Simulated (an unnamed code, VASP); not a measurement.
# CaF2: VASP beside the unnamed code, part 2 of 2

Aim: how closely do two programs agree when they are given the same cell, functional and k mesh?

VASP 6.6.1 and the unnamed code.

So far: Set-up; the unnamed code: single point, RPBE.

## Step 3: VASP: single point, RPBE

Level of this step: RPBE; plane waves and PAW (Ca_pv, F) (VASP).

The same cell, functional, mesh and smearing now go to VASP, with its own data sets and cutoff.

Lines of VASP's logs that name or quote its potential files are left out.

INCAR reads:

```
SYSTEM = CaF2
PREC = Normal
ENCUT = 400
EDIFF = 1E-05
NELM = 120
ISMEAR = 0
SIGMA = 0.05
LREAL = Auto
ALGO = Fast
GGA = RP
NBANDS = 112
LORBIT = 11
LWAVE = .FALSE.
LCHARG = .FALSE.
NCORE = 4
IDIPOL = 3
LDIPOL = .TRUE.
DIPOL = 0.5 0.5 0.403
```

POSCAR reads:

```
CaF2
1.0
    7.7251415845      0.0000000000      0.0000000000
    0.0000000000      5.4625000000      0.0000000000
    0.0000000000      0.0000000000     25.6649561883
Ca F
8 16
Direct
    0.2500000000      0.5000000000      0.2902790900
    0.7500000000      0.5000000000      0.2902790900
    0.5000000000      0.0000000000      0.3655289900
    0.0000000000      0.0000000000      0.3655289900
    0.7500000000      0.5000000000      0.4443259747
    0.2500000000      0.5000000000      0.4443259747
    0.0000000000      0.0000000000      0.5106866315
    0.5000000000      0.0000000000      0.5106866315
    0.5000000000      0.7500000000      0.2902790900
    0.0000000000      0.7500000000      0.2902790900
    0.5000000000      0.2500000000      0.2902790900
    0.0000000000      0.2500000000      0.2902790900
    0.7500000000      0.2500000000      0.3655289900
    0.2500000000      0.2500000000      0.3655289900
    0.7500000000      0.7500000000      0.3655289900
    0.2500000000      0.7500000000      0.3655289900
    0.0000000000      0.7488802941      0.4408737186
    0.5000000000      0.7488802941      0.4408737186
    0.0000000000      0.2511197059      0.4408737186
    0.5000000000      0.2511197059      0.4408737186
    0.2500000000      0.2371365437      0.5169037253
    0.7500000000      0.2371365437      0.5169037253
    0.2500000000      0.7628634563      0.5169037253
    0.7500000000      0.7628634563      0.5169037253
```

KPOINTS reads:

```
Automatic mesh
0
Gamma
2 3 1
0 0 0
```

The projector-augmented-wave data sets are Ca_pv and F (PBE family, release 64).

The run is started by

```
> mpirun -np 4 vasp_std
```

Numbers of over 12 decimals in the logs are rounded to 6 here.

Log:

```text
[banner, memory and clock lines left out]
running    4 mpi-ranks, on    1 nodes
 distrk:  each k-point on    4 cores,    1 groups
 distr:  one band on    4 cores,    1 groups

 POSCAR found type information on POSCAR CaF
 POSCAR found :  2 types and      24 ions
|                                                                             |
|               ----> ADVICE to this user running VASP <----                  |
|                                                                             |
|     You enforced a specific xc type in the INCAR file but a different       |
|     [... a line on the potential file left out ...]
|     I HOPE YOU KNOW WHAT YOU ARE DOING!                                     |
|                                                                             |

 LDA part: xc-table for (Slater+PW92), standard interpolation
 POSCAR, INCAR and KPOINTS ok, starting setup
 FFT: planning ... GRIDC
 FFT: planning ... GRID_SOFT
 FFT: planning ... GRID
 WAVECAR not read
 entering main loop
       N       E                     dE             d eps       ncg     rms          rms(c)
DAV:   1     0.327931217223E+04    0.32793E+04   -0.54888E+04  1160   0.151E+03
DAV:   2     0.122585432240E+04   -0.20535E+04   -0.19421E+04   968   0.509E+02
DAV:   3     0.641541038221E+02   -0.11617E+04   -0.11167E+04  1392   0.278E+02
DAV:   4    -0.138227779986E+03   -0.20238E+03   -0.20151E+03  1344   0.149E+02
DAV:   5    -0.143501193686E+03   -0.52734E+01   -0.52656E+01  1352   0.340E+01    0.204E+01
RMM:   6    -0.130521554304E+03    0.12980E+02   -0.51058E+01  1532   0.216E+01    0.706E+00
RMM:   7    -0.130451077667E+03    0.70477E-01   -0.51647E+00  1569   0.643E+00    0.522E+00
RMM:   8    -0.130168018594E+03    0.28306E+00   -0.16321E+00  1569   0.509E+00    0.155E+00
RMM:   9    -0.130035822133E+03    0.13220E+00   -0.37975E-01  1602   0.176E+00    0.870E-01
RMM:  10    -0.129951338029E+03    0.84484E-01   -0.59626E-01  1562   0.205E+00    0.103E+00
RMM:  11    -0.129886139294E+03    0.65199E-01   -0.12094E-01  1537   0.105E+00    0.509E-01
RMM:  12    -0.129873195485E+03    0.12944E-01   -0.86406E-02  1576   0.756E-01    0.146E-01
RMM:  13    -0.129877562664E+03   -0.43672E-02   -0.15631E-02  1572   0.369E-01    0.155E-01
RMM:  14    -0.129880186199E+03   -0.26235E-02   -0.81227E-03  1608   0.233E-01    0.445E-02
RMM:  15    -0.129886158756E+03   -0.59726E-02   -0.37003E-03  1560   0.154E-01    0.107E-01
RMM:  16    -0.129888815195E+03   -0.26564E-02   -0.17298E-03  1520   0.109E-01    0.269E-02
RMM:  17    -0.129890684569E+03   -0.18694E-02   -0.76144E-04  1432   0.646E-02    0.133E-02
RMM:  18    -0.129891492173E+03   -0.80760E-03   -0.29949E-04  1300   0.398E-02    0.111E-02
RMM:  19    -0.129891621914E+03   -0.12974E-03   -0.99937E-05  1183   0.280E-02    0.605E-03
WARNING in EDDRMM: call to ZHEGV failed, returncode =   6  3     62
RMM:  20    -0.129891708007E+03   -0.86093E-04   -0.62256E-05  1083   0.217E-02    0.229E-03
RMM:  21    -0.129891739521E+03   -0.31514E-04   -0.23642E-05  1010   0.187E-02    0.120E-03
RMM:  22    -0.129891760199E+03   -0.20678E-04   -0.13397E-05   871   0.140E-02    0.769E-04
RMM:  23    -0.129891767690E+03   -0.74913E-05   -0.12474E-05   884   0.144E-02
   1 F= -.12989177E+03 E0= -.12989177E+03  d E =-.938920E-15
```

OUTCAR, selected parts (step 3):

```text
ion  position               nearest neighbor table
   1  0.250  0.500  0.290-  14 2.37  16 2.37  11 2.37  12 2.37   9 2.37  10 2.37   3 3.86   4 3.86
                             3 3.86   4 3.86   2 3.86   2 3.86   6 3.95
   2  0.750  0.500  0.290-  13 2.37  15 2.37  11 2.37  12 2.37   9 2.37  10 2.37   3 3.86   4 3.86
                             3 3.86   4 3.86   1 3.86   1 3.86   5 3.95
   3  0.500  0.000  0.366-   9 2.37  11 2.37  13 2.37  14 2.37  15 2.37  16 2.37  18 2.37  20 2.37
                             8 3.73   2 3.86   1 3.86   1 3.86   2 3.86   4 3.86   4 3.86   5 3.91
   4  0.000  0.000  0.366-  10 2.37  12 2.37  13 2.37  14 2.37  15 2.37  16 2.37  17 2.37  19 2.37
                             7 3.73   2 3.86   1 3.86   1 3.86   2 3.86   3 3.86   3 3.86   5 3.91
   5  0.750  0.500  0.444-  22 2.35  24 2.35  19 2.36  20 2.36  17 2.36  18 2.36  13 2.44  15 2.44
                             7 3.75   8 3.75   7 3.75   8 3.75   6 3.86   6 3.86   4 3.91   4 3.91
   6  0.250  0.500  0.444-  21 2.35  23 2.35  19 2.36  20 2.36  17 2.36  18 2.36  14 2.44  16 2.44
                             7 3.75   8 3.75   7 3.75   8 3.75   5 3.86   5 3.86   4 3.91   4 3.91
   7  0.000  0.000  0.511-  17 2.26  19 2.26  21 2.33  22 2.33  23 2.33  24 2.33   4 3.73   5 3.75
                             6 3.75   5 3.75   6 3.75   8 3.86   8 3.86
   8  0.500  0.000  0.511-  18 2.26  20 2.26  21 2.33  22 2.33  23 2.33  24 2.33   3 3.73   5 3.75
                             6 3.75   5 3.75   6 3.75   7 3.86   7 3.86
   9  0.500  0.750  0.290-   3 2.37   2 2.37   1 2.37
  10  0.000  0.750  0.290-   4 2.37   2 2.37   1 2.37
  11  0.500  0.250  0.290-   3 2.37   2 2.37   1 2.37
  12  0.000  0.250  0.290-   4 2.37   2 2.37   1 2.37
  13  0.750  0.250  0.366-   2 2.37   3 2.37   4 2.37   5 2.44
  14  0.250  0.250  0.366-   1 2.37   3 2.37   4 2.37   6 2.44
  15  0.750  0.750  0.366-   2 2.37   3 2.37   4 2.37   5 2.44
  16  0.250  0.750  0.366-   1 2.37   3 2.37   4 2.37   6 2.44
  17  0.000  0.749  0.441-   7 2.26   6 2.36   5 2.36   4 2.37
  18  0.500  0.749  0.441-   8 2.26   6 2.36   5 2.36   3 2.37
  19  0.000  0.251  0.441-   7 2.26   6 2.36   5 2.36   4 2.37
  20  0.500  0.251  0.441-   8 2.26   6 2.36   5 2.36   3 2.37
  21  0.250  0.237  0.517-   7 2.33   8 2.33   6 2.35
  22  0.750  0.237  0.517-   7 2.33   8 2.33   5 2.35
  23  0.250  0.763  0.517-   7 2.33   8 2.33   6 2.35
  24  0.750  0.763  0.517-   7 2.33   8 2.33   5 2.35

  LATTYP: Found a simple orthorhombic cell.
 ALAT       =     5.4625000000
 B/A-ratio  =     1.4142135624
 C/A-ratio  =     4.6983901489

 Subroutine GETGRP returns: Found  4 space group operations
 (whereof  4 operations were pure point group operations)

The static configuration has the point symmetry C_2v.

 Found      4 irreducible k-points:

   k-points           NKPTS =      4   k-points in BZ     NKDIM =      4   number of bands    NBANDS=    112

   dimension x,y,z NGX =    40 NGY =   28 NGZ =  126
   dimension x,y,z NGXF=    80 NGYF=   56 NGZF=  252

   ENCUT  =  400.0 eV  29.40 Ry    5.42 a.u.  12.60  8.91 41.85*2*pi/ulx,y,z

   NELECT =     176.0000    total number of electrons

 k-points in reciprocal lattice and weights: Automatic mesh
   0.00000000  0.00000000  0.00000000       0.167
   0.50000000  0.00000000  0.00000000       0.167
   0.00000000  0.33333333  0.00000000       0.333
   0.50000000  0.33333333  0.00000000       0.333

 dipolmoment           0.000000      0.000000      0.156320 electrons x Angstroem

 average (electrostatic) potential at core
       1 -51.9443       2 -51.9443       3 -50.9709       4 -50.9709       5 -51.1960
       6 -51.1960       7 -51.5108       8 -51.5108       9 -80.4436      10 -80.4436
      11 -80.4436      12 -80.4436      13 -80.8549      14 -80.8549      15 -80.8549
      16 -80.8549      17 -81.2796      18 -81.2796      19 -81.2796      20 -81.2796
      21 -80.4976      22 -80.4976      23 -80.4976      24 -80.4976

 E-fermi :  -4.0205

 k-point     1 :       0.0000    0.0000    0.0000
  band No.  band energies     occupation
    ...
     84      -4.8804      2.00000
     85      -4.4479      2.00000
     86      -4.3848      2.00000
     87      -4.3500      2.00000
     88      -4.2909      2.00000
     89       0.5213      0.00000
     90       1.1784      0.00000
     91       2.4036      0.00000
     92       2.9265      0.00000
     93       3.0468      0.00000
    ...

 k-point     2 :       0.5000    0.0000    0.0000
  band No.  band energies     occupation
    ...
     84      -4.9052      2.00000
     85      -4.3851      2.00000
     86      -4.3851      2.00000
     87      -4.3291      2.00000
     88      -4.3291      2.00000
     89       1.2135      0.00000
     90       1.2803      0.00000
     91       1.8454      0.00000
     92       1.9153      0.00000
     93       3.4070      0.00000
    ...

 k-point     3 :       0.0000    0.3333    0.0000
  band No.  band energies     occupation
    ...
     84      -5.0250      2.00000
     85      -4.8326      2.00000
     86      -4.8104      2.00000
     87      -4.8078      2.00000
     88      -4.7145      2.00000
     89       1.1005      0.00000
     90       1.7781      0.00000
     91       2.6674      0.00000
     92       2.7906      0.00000
     93       3.1199      0.00000
    ...

  Total      -16.1167258     -5.3774444    -10.3720736      0.0000000      0.0000000      0.0000000
  in kB      -23.8423454     -7.9551448    -15.3439702      0.0000000      0.0000000      0.0000000
  external PRESSURE =     -15.7138201 kB  Pullay stress =       0.0000000 kB

  energy-cutoff  :      400.00
  volume of cell :     1083.02
      direct lattice vectors                 reciprocal lattice vectors
     7.725141585  0.000000000  0.000000000     0.129447466  0.000000000  0.000000000
     0.000000000  5.462500000  0.000000000     0.000000000  0.183066362  0.000000000
     0.000000000  0.000000000 25.664956188     0.000000000  0.000000000  0.038963636

 POSITION                                       TOTAL-FORCE (eV/Angst)
 -----------------------------------------------------------------------------------
      1.93129      2.73125      7.45000        -0.000000      0.000000      1.017877
      5.79386      2.73125      7.45000        -0.000000      0.000000      1.017877
      3.86257      0.00000      9.38129         0.000000      0.000000     -0.674303
      0.00000      0.00000      9.38129         0.000000      0.000000     -0.674303
      5.79386      2.73125     11.40361         0.000000      0.000000      0.021480
      1.93129      2.73125     11.40361        -0.000000      0.000000      0.021480
      0.00000      0.00000     13.10675        -0.000000      0.000000      0.261872
      3.86257      0.00000     13.10675        -0.000000      0.000000      0.261872
      3.86257      4.09688      7.45000        -0.000000     -0.478843     -0.604254
      0.00000      4.09688      7.45000        -0.000000     -0.478843     -0.604254
      3.86257      1.36563      7.45000         0.000000      0.478843     -0.604254
      0.00000      1.36563      7.45000        -0.000000      0.478843     -0.604254
      5.79386      1.36563      9.38129         0.000000      0.169187      0.036772
      1.93129      1.36563      9.38129         0.000000      0.169187      0.036772
      5.79386      4.09688      9.38129         0.000000     -0.169187      0.036772
      1.93129      4.09688      9.38129        -0.000000     -0.169187      0.036772
      0.00000      4.09076     11.31500        -0.000000     -0.013647     -0.031768
      3.86257      4.09076     11.31500        -0.000000     -0.013647     -0.031768
      0.00000      1.37174     11.31500        -0.000000      0.013647     -0.031768
      3.86257      1.37174     11.31500        -0.000000      0.013647     -0.031768
      1.93129      1.29536     13.26631         0.000000      0.148061      0.285788
      5.79386      1.29536     13.26631        -0.000000      0.148061      0.285788
      1.93129      4.16714     13.26631        -0.000000     -0.148061      0.285788
      5.79386      4.16714     13.26631        -0.000000     -0.148061      0.285788
 -----------------------------------------------------------------------------------
    total drift:                                0.000000      0.000000      0.030304

  FREE ENERGIE OF THE ION-ELECTRON SYSTEM (eV)
  ---------------------------------------------------
  free  energy   TOTEN  =      -129.8917676903 eV

  energy  without entropy=     -129.8917676903  energy(sigma->0) =     -129.89176769

 vacuum level on the upper side and lower side of the slab         1.862         1.185

 total charge
# of ion       s       p       d       tot
------------------------------------------
    1        0.149   6.144   0.453   6.746
    2        0.149   6.144   0.453   6.746
    3        0.167   6.183   0.515   6.865
    4        0.167   6.183   0.515   6.865
    5        0.163   6.178   0.502   6.843
    6        0.163   6.178   0.502   6.843
    7        0.171   6.179   0.544   6.894
    8        0.171   6.179   0.544   6.894
    9        1.772   4.395   0.000   6.166
   10        1.772   4.395   0.000   6.166
   11        1.772   4.395   0.000   6.166
   12        1.772   4.395   0.000   6.166
   13        1.772   4.420   0.000   6.192
   14        1.772   4.420   0.000   6.192
   15        1.772   4.420   0.000   6.192
   16        1.772   4.420   0.000   6.192
   17        1.773   4.430   0.000   6.203
   18        1.773   4.430   0.000   6.203
   19        1.773   4.430   0.000   6.203
   20        1.773   4.430   0.000   6.203
   21        1.772   4.402   0.000   6.173
   22        1.772   4.402   0.000   6.173
   23        1.772   4.402   0.000   6.173
   24        1.772   4.402   0.000   6.173
--------------------------------------------------
tot         29.656 119.952   4.029 153.638

[... 1 further part left out ...]
```

## Step 4: Differences

Known differences besides the potentials themselves: the data sets hold 192 valence electrons in the unnamed code (default PAW (the set named soft_2) files) and 176 in VASP; the cutoff is 420 eV in the unnamed code and 400 eV in VASP (PREC = Normal, projectors in real space); the unnamed code makes its cores anew for this functional, VASP keeps those of its PBE data sets; VASP leaves aspherical gradient terms in its spheres out (LASPH is not set), the unnamed code keeps them. Total energies have different zeros and are not compared.

Both answers:

| quantity | unnamed code | VASP | difference |
| --- | --- | --- | --- |
| gap on the k mesh (eV) | 4.783 | 4.812 | -0.029 |

Forces on 10 of the 24 atoms, those with the largest forces and the largest differences (eV/Å; atoms numbered as in POSCAR):

| atom | unnamed code x, y, z | VASP x, y, z |
| --- | --- | --- |
| Ca1 | 0.000, 0.000, 1.039 | 0.000, 0.000, 1.018 |
| Ca2 | 0.000, 0.000, 1.039 | 0.000, 0.000, 1.018 |
| Ca4 | 0.000, 0.000, -0.660 | 0.000, 0.000, -0.674 |
| Ca7 | 0.000, 0.000, 0.231 | 0.000, 0.000, 0.262 |
| Ca8 | 0.000, 0.000, 0.231 | 0.000, 0.000, 0.262 |
| F9 | 0.000, -0.490, -0.608 | 0.000, -0.479, -0.604 |
| F10 | 0.000, -0.490, -0.608 | 0.000, -0.479, -0.604 |
| F11 | 0.000, 0.490, -0.608 | 0.000, 0.479, -0.604 |
| F12 | 0.000, 0.490, -0.608 | 0.000, 0.479, -0.604 |
| F24 | 0.000, -0.130, 0.272 | 0.000, -0.148, 0.286 |

The forces differ by 9.4 meV/Å r.m.s., which is 3.3 % of the r.m.s. force of 0.29 eV/Å (both taken over all components). A gap on the mesh is an upper bound, since the band edges may lie between its points.

## Step 5: What came out

```
r.m.s. force difference (single point, RPBE) : 3.3 % of the r.m.s. force
```

In words: The r.m.s. force difference is 3.3 % of the r.m.s. force (single point, RPBE), beyond the 3 % picked in this series as the mark of a large difference. Such differences can come from data sets, numerical settings and the points named under the comparisons, not from the functional's error against experiment.

[Lines on the potential files, build, host, timing and source positions are cut from VASP's logs without a mark.]

[Logs are printed without paths, hosts, clocks, repeated set-up lines and the standing remarks that a program may print on its own settings, such as how far it seeks lower states.]

[Hosts, paths, dates, database ids (printed as entryN), source tags and the programs' standing remarks are cut or masked in the printed files.]
